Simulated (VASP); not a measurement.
# YZn (I4/mmm) in VASP: notebook

The runs below take YZn through single point, with PBEsol.

Everything below comes from runs of VASP 6.6.1. Logs are shortened: lines on timing, memory, paths and dates and some standing lists are left out, and cuts for length are marked.

## 1. The cell of the first run

Symmetry: I4/mmm, No. 139, tetragonal system. Conventional cell: a = 4.424 Å, b = 4.424 Å, c = 5.317 Å, α = 90.00°, β = 90.00°, γ = 90.00°. Within 3.5 Å of Y (site symmetry 4/mmm) lie 6 Zn at 2.66 to 3.13 Å. Zn (site symmetry 4/mmm) has 6 Y at 2.66 to 3.13 Å within 3.5 Å.

## 2. Single point, PBEsol

Input file INCAR:

```
SYSTEM = YZn
PREC     = Accurate       ! precision mode
ENCUT    = 520            ! plane-wave cutoff, eV
EDIFF    = 1E-7           ! SCF threshold, eV
ISMEAR   = 0              ! smearing method
SIGMA    = 0.15           ! smearing width, eV
LREAL    = .False.        ! projectors in reciprocal space
LASPH    = .True.         ! aspherical terms in the spheres
NELM     = 60             ! most SCF steps
ALGO     = Fast           ! electronic algorithm
ISIF     = 2              ! what is computed and relaxed
LWAVE    = .False.        ! write WAVECAR
LCHARG   = .True.         ! write CHGCAR
GGA      = PS             ! functional
LELF     = .True.         ! ELF
LVHAR    = .True.       
NBANDS   = 18             ! bands
```

Input file KPOINTS:

```
regular mesh
0
Gamma
  16 16 16
  0 0 0
```

Input file POSCAR:

```
YZn
1.0
    0.0000000000      3.1279281662      2.6587389412
    3.1279281662      0.0000000000      2.6587389412
    3.1279281662      3.1279281662      0.0000000000
Y Zn
1 1
Direct
    0.0000000000      0.0000000000      0.0000000000
    0.5000000000      0.5000000000      0.5000000000
```

Potentials or basis: VASP PAW PBE potentials, release 64 (Y_sv, Zn).

Run with:

```bash
$ cat potpaw_PBE.64/Y_sv/POTCAR potpaw_PBE.64/Zn/POTCAR > POTCAR
$ mpirun -np 1 vasp_std > vasp.out
```

OUTCAR:

```text
SYSTEM = YZn
   PREC = Accurate
   ENCUT = 520
   EDIFF = 1E-7
   ISMEAR = 0
   LREAL = .False.
   LASPH = .True.
   NELM = 60
   ISIF = 2
   GGA = PS

 ion  position               nearest neighbor table
   1  0.000  0.000  0.000-   2 2.66   2 2.66   2 3.13   2 3.13   2 3.13   2 3.13
   2  0.500  0.500  0.500-   1 2.66   1 2.66   1 3.13   1 3.13   1 3.13   1 3.13

  LATTYP: Found a body centered tetragonal cell.
 ALAT       =     4.4235584348
 C/A-ratio  =     1.2020815280

  Lattice vectors:

 A1 = (   0.0000000000,  -3.1279281662,  -2.6587389412)
 A2 = (   0.0000000000,   3.1279281662,  -2.6587389412)
 A3 = (   3.1279281662,   0.0000000000,   2.6587389412)

Analysis of symmetry for initial positions (statically):
=====================================================================
 Subroutine PRICEL returns:
 Original cell was already a primitive cell.

 Routine SETGRP: Setting up the symmetry group for a
 body centered tetragonal supercell.

 Subroutine GETGRP returns: Found 16 space group operations
 (whereof 16 operations were pure point group operations)
 out of a pool of 16 trial point group operations.

The static configuration has the point symmetry D_4h.

Analysis of symmetry for dynamics (positions and initial velocities):
=====================================================================
 Subroutine PRICEL returns:
 Original cell was already a primitive cell.

 Routine SETGRP: Setting up the symmetry group for a
 body centered tetragonal supercell.

 Subroutine GETGRP returns: Found 16 space group operations
 (whereof 16 operations were pure point group operations)
 out of a pool of 16 trial point group operations.

The dynamic configuration has the point symmetry D_4h.

 Subroutine INISYM returns: Found 16 space group operations
 (whereof 16 operations are pure point group operations),
 and found     1 'primitive' translations

----------------------------------------------------------------------------------------

                                     Primitive cell

  volume of cell :      52.0259

  direct lattice vectors                    reciprocal lattice vectors
     0.000000000  3.127928166  2.658738941    -0.159850218  0.159850218  0.188059080
     3.127928166  0.000000000  2.658738941     0.159850218 -0.159850218  0.188059080
     3.127928166  3.127928166  0.000000000     0.159850218  0.159850218 -0.188059080

  length of vectors
     4.105219528  4.105219528  4.423558435     0.294058501  0.294058501  0.294058501

  position of ions in fractional coordinates (direct lattice)
     0.000000000  0.000000000  0.000000000
     0.500000000  0.500000000  0.500000000

  ion indices of the primitive-cell ions
   primitive index   ion index
                 1           1
                 2           2

----------------------------------------------------------------------------------------

 KPOINTS: regular mesh

Automatic generation of k-mesh.
 Grid dimensions read from file:
 generate k-points for:   16   16   16

 Generating k-lattice:

  Cartesian coordinates                     Fractional coordinates (reciprocal lattice)
    -0.009990639  0.009990639  0.011753693     0.062500000 -0.000000000  0.000000000
     0.009990639 -0.009990639  0.011753693    -0.000000000  0.062500000  0.000000000
     0.009990639  0.009990639 -0.011753693     0.000000000  0.000000000  0.062500000

  Length of vectors
     0.018378656  0.018378656  0.018378656

  Shift w.r.t. Gamma in fractional coordinates (k-lattice)
     0.000000000  0.000000000  0.000000000

 Subroutine IBZKPT returns following result:
 ===========================================

 Found    349 irreducible k-points:

 Following reciprocal coordinates:
            Coordinates               Weight
  0.000000  0.000000  0.000000      1.000000
  0.062500 -0.000000  0.000000      8.000000
  0.125000 -0.000000  0.000000      8.000000
  0.187500 -0.000000  0.000000      8.000000
  0.250000 -0.000000  0.000000      8.000000
  0.312500  0.000000  0.000000      8.000000
[... 16 lines left out ...]
 -0.125000  0.062500  0.000000      8.000000
 -0.062500  0.062500  0.000000      4.000000
 [... further k-points ...]
   k-points           NKPTS =    349   k-points in BZ     NKDIM =    349   number of bands    NBANDS=     18
   number of dos      NEDOS =    301   number of ions     NIONS =      2
   total plane-waves  NPLWV =  36864
   dimension x,y,z NGX =    32 NGY =   32 NGZ =   36
   dimension x,y,z NGXF=    64 NGYF=   64 NGZF=   72
   ions per type =               1   1
   NGX,Y,Z   is equivalent  to a cutoff of  12.96, 12.96, 13.53 a.u.
   NGXF,Y,Z  is equivalent  to a cutoff of  25.92, 25.92, 27.06 a.u.
 SYSTEM =  YZn
   PREC   = accura    normal or accurate (medium, high low for compatibility)
   ISTART =      0    job   : 0-new  1-cont  2-samecut
   ICHARG =      2    charge: 1-file 2-atom 10-const
   ISPIN  =      1    spin polarized calculation?
   LNONCOLLINEAR =      F non collinear calculations
   LSORBIT =      F    spin-orbit coupling
   LASPH  =      T    aspherical Exc in radial PAW
   ENCUT  =  520.0 eV  38.22 Ry    6.18 a.u.   7.63  7.63  8.22*2*pi/ulx,y,z
   NELM   =     60;   NELMIN=  2; NELMDL= -5     # of ELM steps
   EDIFF  = 0.1E-06   stopping-criterion for ELM
   LREAL  =      F    real-space projection
   EDIFFG = 0.1E-05   stopping-criterion for IOM
   NSW    =      0    number of steps for IOM
   IBRION =     -1    ionic relax: 0-MD 1-quasi-New 2-CG
   NFREE  =      0    steps in history (QN), initial steepest desc. (CG)
   ISIF   =      2    stress and relaxation
   ISYM   =      2    0-nonsym 1-usesym 2-fastsym
   POTIM  = 0.5000    time-step for ionic-motion
   TEBEG  =    0.0;   TEEND  =   0.0 temperature during run
   PSTRESS=    0.0 pullay stress
   NELECT =      23.0000    total number of electrons
   NUPDOWN=      -1.0000    fix difference up-down
   EMIN   =  10.00;   EMAX   =-10.00  energy-range for DOS
   EFERMI =   0.00;   METHOD = LEGACY
   ISMEAR =     0;   SIGMA  =   0.15  broadening in eV -4-tet -1-fermi 0-gaus
   EFERMI_NEDOS =   21; number of points for ismear=-14 and -15
   IALGO  =     68    algorithm
   IMIX   =      4    mixing-type and parameters
     AMIX     =   0.40;   BMIX     =  1.00
     AMIX_MAG =   1.60;   BMIX_MAG =  1.00
  volume/ion in A,a.u.               =      26.01       175.54
  Fermi-wavevector in a.u.,A,eV,Ry     =   1.247128  2.356730 21.161526  1.555328
  Thomas-Fermi vector in A             =   2.381274
   LORBIT       =      0    0 simple, 1 ext, 2 COOP (PROOUT), +10 PAW based schemes
   GGA     = PS    functional components
   LHFCALC =     F    Hartree Fock is set to
   AEXX    =    0.0000 exact exchange contribution
   IVDW    =     0    specifies the selected vdW correction
   LEPSILON=     F    determine dielectric tensor
   LRPA    =     F    only Hartree local field effects (RPA)
 non-spin polarized calculation
 RMM-DIIS sequential band-by-band and
 Gauss-broadening in eV      SIGMA  =   0.15
  energy-cutoff  :      520.00
  volume of cell :       52.03
 maximum number of plane-waves:      1417
   NGX = 15   NGY = 15   NGZ = 17

 number of electron      22.9999995 magnetization

 Free energy of the ion-electron system (eV)
  ---------------------------------------------------
  ext. energy  EPLUGINS =         0.00000000
  ---------------------------------------------------
  free energy    TOTEN  =        -8.12960257 eV

  energy without entropy =       -8.10140695  energy(sigma->0) =       -8.11550476

 E-fermi :   2.2162     XC(G=0):  -9.8329

 val. band max:        2.2106490190   @ k =   0.3750   0.1875   0.1250
 cond. band min:       2.2168221073   @ k =   0.3125   0.1875   0.1250
 fundamental gap:      0.0061730882
 Fermi energy:         2.2161946101

 k-point     1 :       0.0000    0.0000    0.0000
  band No.  band energies     occupation
      1     -40.5991      2.00000
      2     -20.6650      2.00000
      3     -20.4992      2.00000
      4     -20.4992      2.00000
      5      -5.3957      2.00000
      6      -5.1929      2.00000
[... 10 lines left out ...]
     17       6.9666      0.00000
     18       7.6398      0.00000

 k-point     2 :       0.0625   -0.0000    0.0000
  band No.  band energies     occupation
      1     -40.5987      2.00000
      2     -20.6683      2.00000
      3     -20.5021      2.00000
      4     -20.5005      2.00000
      5      -5.3856      2.00000
      6      -5.1898      2.00000
[... 10 lines left out ...]
     17       7.1900      0.00000
     18       7.6463      0.00000

 k-point     3 :       0.1250   -0.0000    0.0000
  band No.  band energies     occupation
      1     -40.5977      2.00000
      2     -20.6782      2.00000
      3     -20.5099      2.00000
      4     -20.5044      2.00000
      5      -5.3577      2.00000
      6      -5.1811      2.00000
[... 10 lines left out ...]
     17       7.7476      0.00000
     18       8.1550      0.00000

 k-point     4 :       0.1875   -0.0000    0.0000
  band No.  band energies     occupation
      1     -40.5961      2.00000
      2     -20.6941      2.00000
      3     -20.5203      2.00000
      4     -20.5103      2.00000
      5      -5.3179      2.00000
      6      -5.1680      2.00000
[... 10 lines left out ...]
     17       8.4753      0.00000
     18       8.9400      0.00000

 k-point     5 :       0.2500   -0.0000    0.0000
  band No.  band energies     occupation
      1     -40.5943      2.00000
      2     -20.7143      2.00000
      3     -20.5309      2.00000
      4     -20.5172      2.00000
      5      -5.2727      2.00000
      6      -5.1525      2.00000
[... 10 lines left out ...]
     17       9.2661      0.00000
     18       9.7555      0.00000

 k-point     6 :       0.3125    0.0000    0.0000
  band No.  band energies     occupation
      1     -40.5925      2.00000
      2     -20.7358      2.00000
      3     -20.5399      2.00000
      4     -20.5241      2.00000
      5      -5.2286      2.00000
      6      -5.1369      2.00000
[... 10 lines left out ...]
     17       9.1880      0.00000
     18      10.0034      0.00000

 k-point     7 :       0.3750   -0.0000    0.0000
  band No.  band energies     occupation
      1     -40.5910      2.00000
      2     -20.7549      2.00000
      3     -20.5465      2.00000
      4     -20.5299      2.00000
      5      -5.1916      2.00000
      6      -5.1236      2.00000
[... 10 lines left out ...]
     17       8.4382      0.00000
     18      10.1651      0.00000

 k-point     8 :       0.4375   -0.0000    0.0000
  band No.  band energies     occupation
      1     -40.5899      2.00000
      2     -20.7679      2.00000
      3     -20.5506      2.00000
      4     -20.5337      2.00000
      5      -5.1670      2.00000
      6      -5.1146      2.00000
[... 10 lines left out ...]
     17       7.8593      0.00000
     18       9.7359      0.00000
[... 229 lines left out ...]
     17       8.3104      0.00000
     18      10.3196      0.00000

 k-point    20 :      -0.3125    0.0625    0.0000
  band No.  band energies     occupation
      1     -40.5922      2.00000
      2     -20.7319      2.00000
      3     -20.5481      2.00000
      4     -20.5251      2.00000
      5      -5.2644      2.00000
      6      -5.1437      2.00000
[... 10 lines left out ...]
     17       8.9235      0.00000
     18      10.3871      0.00000

 k-point    21 :      -0.2500    0.0625    0.0000
  band No.  band energies     occupation
      1     -40.5939      2.00000
      2     -20.7103      2.00000
      3     -20.5402      2.00000
      4     -20.5181      2.00000
      5      -5.3098      2.00000
      6      -5.1598      2.00000
[... 10 lines left out ...]
     17       9.6422      0.00000
     18       9.8051      0.00000

 k-point    22 :      -0.1875    0.0625    0.0000
  band No.  band energies     occupation
      1     -40.5957      2.00000
      2     -20.6910      2.00000
      3     -20.5295      2.00000
      4     -20.5112      2.00000
      5      -5.3507      2.00000
      6      -5.1744      2.00000
[... 10 lines left out ...]
     17       8.9082      0.00000
     18       8.9767      0.00000

 k-point    23 :      -0.1250    0.0625    0.0000
  band No.  band energies     occupation
      1     -40.5973      2.00000
      2     -20.6768      2.00000
      3     -20.5178      2.00000
      4     -20.5055      2.00000
      5      -5.3802      2.00000
      6      -5.1852      2.00000
[... 10 lines left out ...]
     17       8.1590      0.00000
     18       8.2059      0.00000

 k-point    24 :      -0.0625    0.0625    0.0000
  band No.  band energies     occupation
      1     -40.5983      2.00000
      2     -20.6692      2.00000
      3     -20.5078      2.00000
      4     -20.5017      2.00000
      5      -5.3928      2.00000
      6      -5.1906      2.00000
[... 10 lines left out ...]
     17       7.5709      0.00000
     18       7.6707      0.00000

 [... further k-points ...]

------------------------ aborting loop because EDIFF is reached ----------------------------------------

  FORCE on cell =-STRESS in cart. coord.  units (eV):
  Direction    XX          YY          ZZ          XY          YZ          ZX
  --------------------------------------------------------------------------------------
  -------------------------------------------------------------------------------------
  Total       -2.4110783     -2.4110783      4.1909015      0.0000000      0.0000000      0.0000000
  in kB      -74.2510602    -74.2510602    129.0621232      0.0000000      0.0000000      0.0000000
  external PRESSURE =      -6.4799990 kB  Pullay stress =       0.0000000 kB

 VOLUME and BASIS-vectors are now :
 -----------------------------------------------------------------------------
  energy-cutoff  :      520.00
  volume of cell :       52.03
      direct lattice vectors                 reciprocal lattice vectors
     0.000000000  3.127928166  2.658738941    -0.159850218  0.159850218  0.188059080
     3.127928166  0.000000000  2.658738941     0.159850218 -0.159850218  0.188059080
     3.127928166  3.127928166  0.000000000     0.159850218  0.159850218 -0.188059080

 POSITION                                       TOTAL-FORCE (eV/Angst)
 -----------------------------------------------------------------------------------
      0.00000      0.00000      0.00000         0.000000     -0.000000      0.000000
      3.12793      3.12793      2.65874        -0.000000      0.000000     -0.000000
 -----------------------------------------------------------------------------------
    total drift:                                0.000000     -0.000000      0.000000

  FREE ENERGIE OF THE ION-ELECTRON SYSTEM (eV)
  ---------------------------------------------------
  free  energy   TOTEN  =        -8.1296025715 eV

  energy  without entropy=       -8.1014069522  energy(sigma->0) =       -8.11550476
```

Wall time 5 min (1 thread of Intel Xeon Platinum 8559C (Emerald Rapids), shared host); peak memory 0.51 GiB.

What came out:

```
Free energy            : -8.1296 eV
Pressure               : -0.6 GPa
Band gap on the k mesh : zero (an odd number of electrons rules out a gap without spin polarisation)
```

Levels at points of the mesh, in eV from the Fermi level:
```
           k point  band 9  band 10  band 11  band 12  band 13  band 14
(0.00, 0.00, 0.00)   -7.13    -6.47     1.40     1.40     2.13     2.30
(0.50, 0.00, 0.00)   -7.12    -3.45    -2.70    -0.23     0.17     3.13
(0.50, 0.50, 0.00)   -7.16    -4.05    -0.04     0.09     1.68     1.68
(0.50, 0.00, 0.50)   -7.09    -4.44    -1.13     0.19     2.96     3.01
```

Caveat: the stress differs along the axes, from -7 to 13 GPa; the PAW data sets were made with another functional, which shifts forces and pressure a little.

## 3. Single point, PBEsol

Input file INCAR:

```
SYSTEM = YZn
ALGO = Fast
EDIFF = 1E-7
ENCUT = 520
GGA = PS
ISIF = 2
ISMEAR = 0
LASPH = .TRUE.
LCHARG = .TRUE.
LELF = .TRUE.
LREAL = .FALSE.
LVHAR = .TRUE.
LWAVE = .FALSE.
NBANDS = 18
NELM = 80
PREC = Accurate
SIGMA = 0.15
```

Input file KPOINTS:

```
k-points
0
G
  16 16 16
  0 0 0
```

Input file POSCAR:

```
YZn
1.0
    0.0000000000      2.7882775201      3.3459330241
    2.7882775201      0.0000000000      3.3459330241
    2.7882775201      2.7882775201      0.0000000000
Y Zn
1 1
Direct
    0.0000000000      0.0000000000      0.0000000000
    0.5000000000      0.5000000000      0.5000000000
```

Potentials or basis: VASP PAW PBE potentials, release 64 (Y_sv, Zn).

Run with:

```bash
$ cat potpaw_PBE.64/Y_sv/POTCAR potpaw_PBE.64/Zn/POTCAR > POTCAR
$ mpirun -np 1 vasp_std > vasp.out
```

It took 5.2 min on 1 thread of Intel Xeon Platinum 8559C (Emerald Rapids), shared host; peak memory 0.49 GiB.

Results (log left out):

- Free energy: -8.1198 eV
- Pressure: 0.3 GPa
- Band gap on the k mesh: zero (an odd number of electrons rules out a gap without spin polarisation)

Stress tensor (GPa, compression positive):
```
  6.17   0.00   0.00
  0.00   6.17   0.00
  0.00   0.00 -11.39
```

Levels at points of the mesh, in eV from the Fermi level:
```tsv
k point	band 10	band 11	band 12	band 13	band 14	band 15
(0.00, 0.00, 0.00)	-6.43	1.01	1.74	2.11	2.11	3.20
(0.50, 0.00, 0.00)	-3.42	-2.68	-0.29	0.28	3.28	3.60
(0.50, 0.50, 0.00)	-4.67	-1.40	0.15	3.44	3.44	3.56
(0.50, 0.00, 0.50)	-4.14	-0.32	0.15	1.99	2.38	3.10
```

Caveat: the stress differs along the axes, from -11 to 6 GPa; the PAW data sets were made with another functional, which shifts forces and pressure a little.
